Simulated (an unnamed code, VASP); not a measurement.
# Two plane-wave programs on ZrAs

```xyz
8
Lattice="3.8329 0.0000 0.0000 -1.9164 3.3194 0.0000 0.0000 0.0000 12.8954" Properties=species:S:1:pos:R:3 pbc="T T T"
Zr    0.0000    2.2129    1.5029
Zr    1.9164    1.1065    7.9506
Zr    1.9164    1.1065   11.3925
Zr    0.0000    2.2129    4.9448
As    0.0000    0.0000    0.0000
As    0.0000    0.0000    6.4477
As    0.0000    2.2129    9.6716
As    1.9164    1.1065    3.2239
```

The cell comes from a database or a generator and needn't be the stable form of this composition.

Alike in both runs: task single point; functional PBE; k mesh 6 × 6 × 2; occupations gaussian, width 0.1 eV; no spin polarisation.

|  | VASP | unnamed code |
| --- | --- | --- |
| version | VASP 6.6.1 | unnamed code |
| potentials or method | VASP PAW PBE potentials, release 64 (Zr_sv, As) | scalar-relativistic, plane waves, PAW |
| plane-wave cutoff (eV) | 520 | 420 |
| valence electrons in the cell | 68 | 108 |

```tsv
	VASP	unnamed code	unnamed code less VASP
gap on the k mesh at the Fermi level (eV)	none	none	-
pressure (GPa)	0.6	0.4	-0.22
largest component of the traceless stress (GPa)	0.53	0.52	-0.007
rms of the force components (eV/Å)	0.001	0.004	+0.0030
```

Atom by atom the forces differ by 0.003 eV/Å (rms over components). A gap of «none» marks a metal or a gap that the smearing closes. With one functional, cell and mesh, what is left measures potentials, basis and numerics. The two sets of potentials don't hold the same shells in valence. The unnamed code warned: «structure_snapped_to_symmetry».
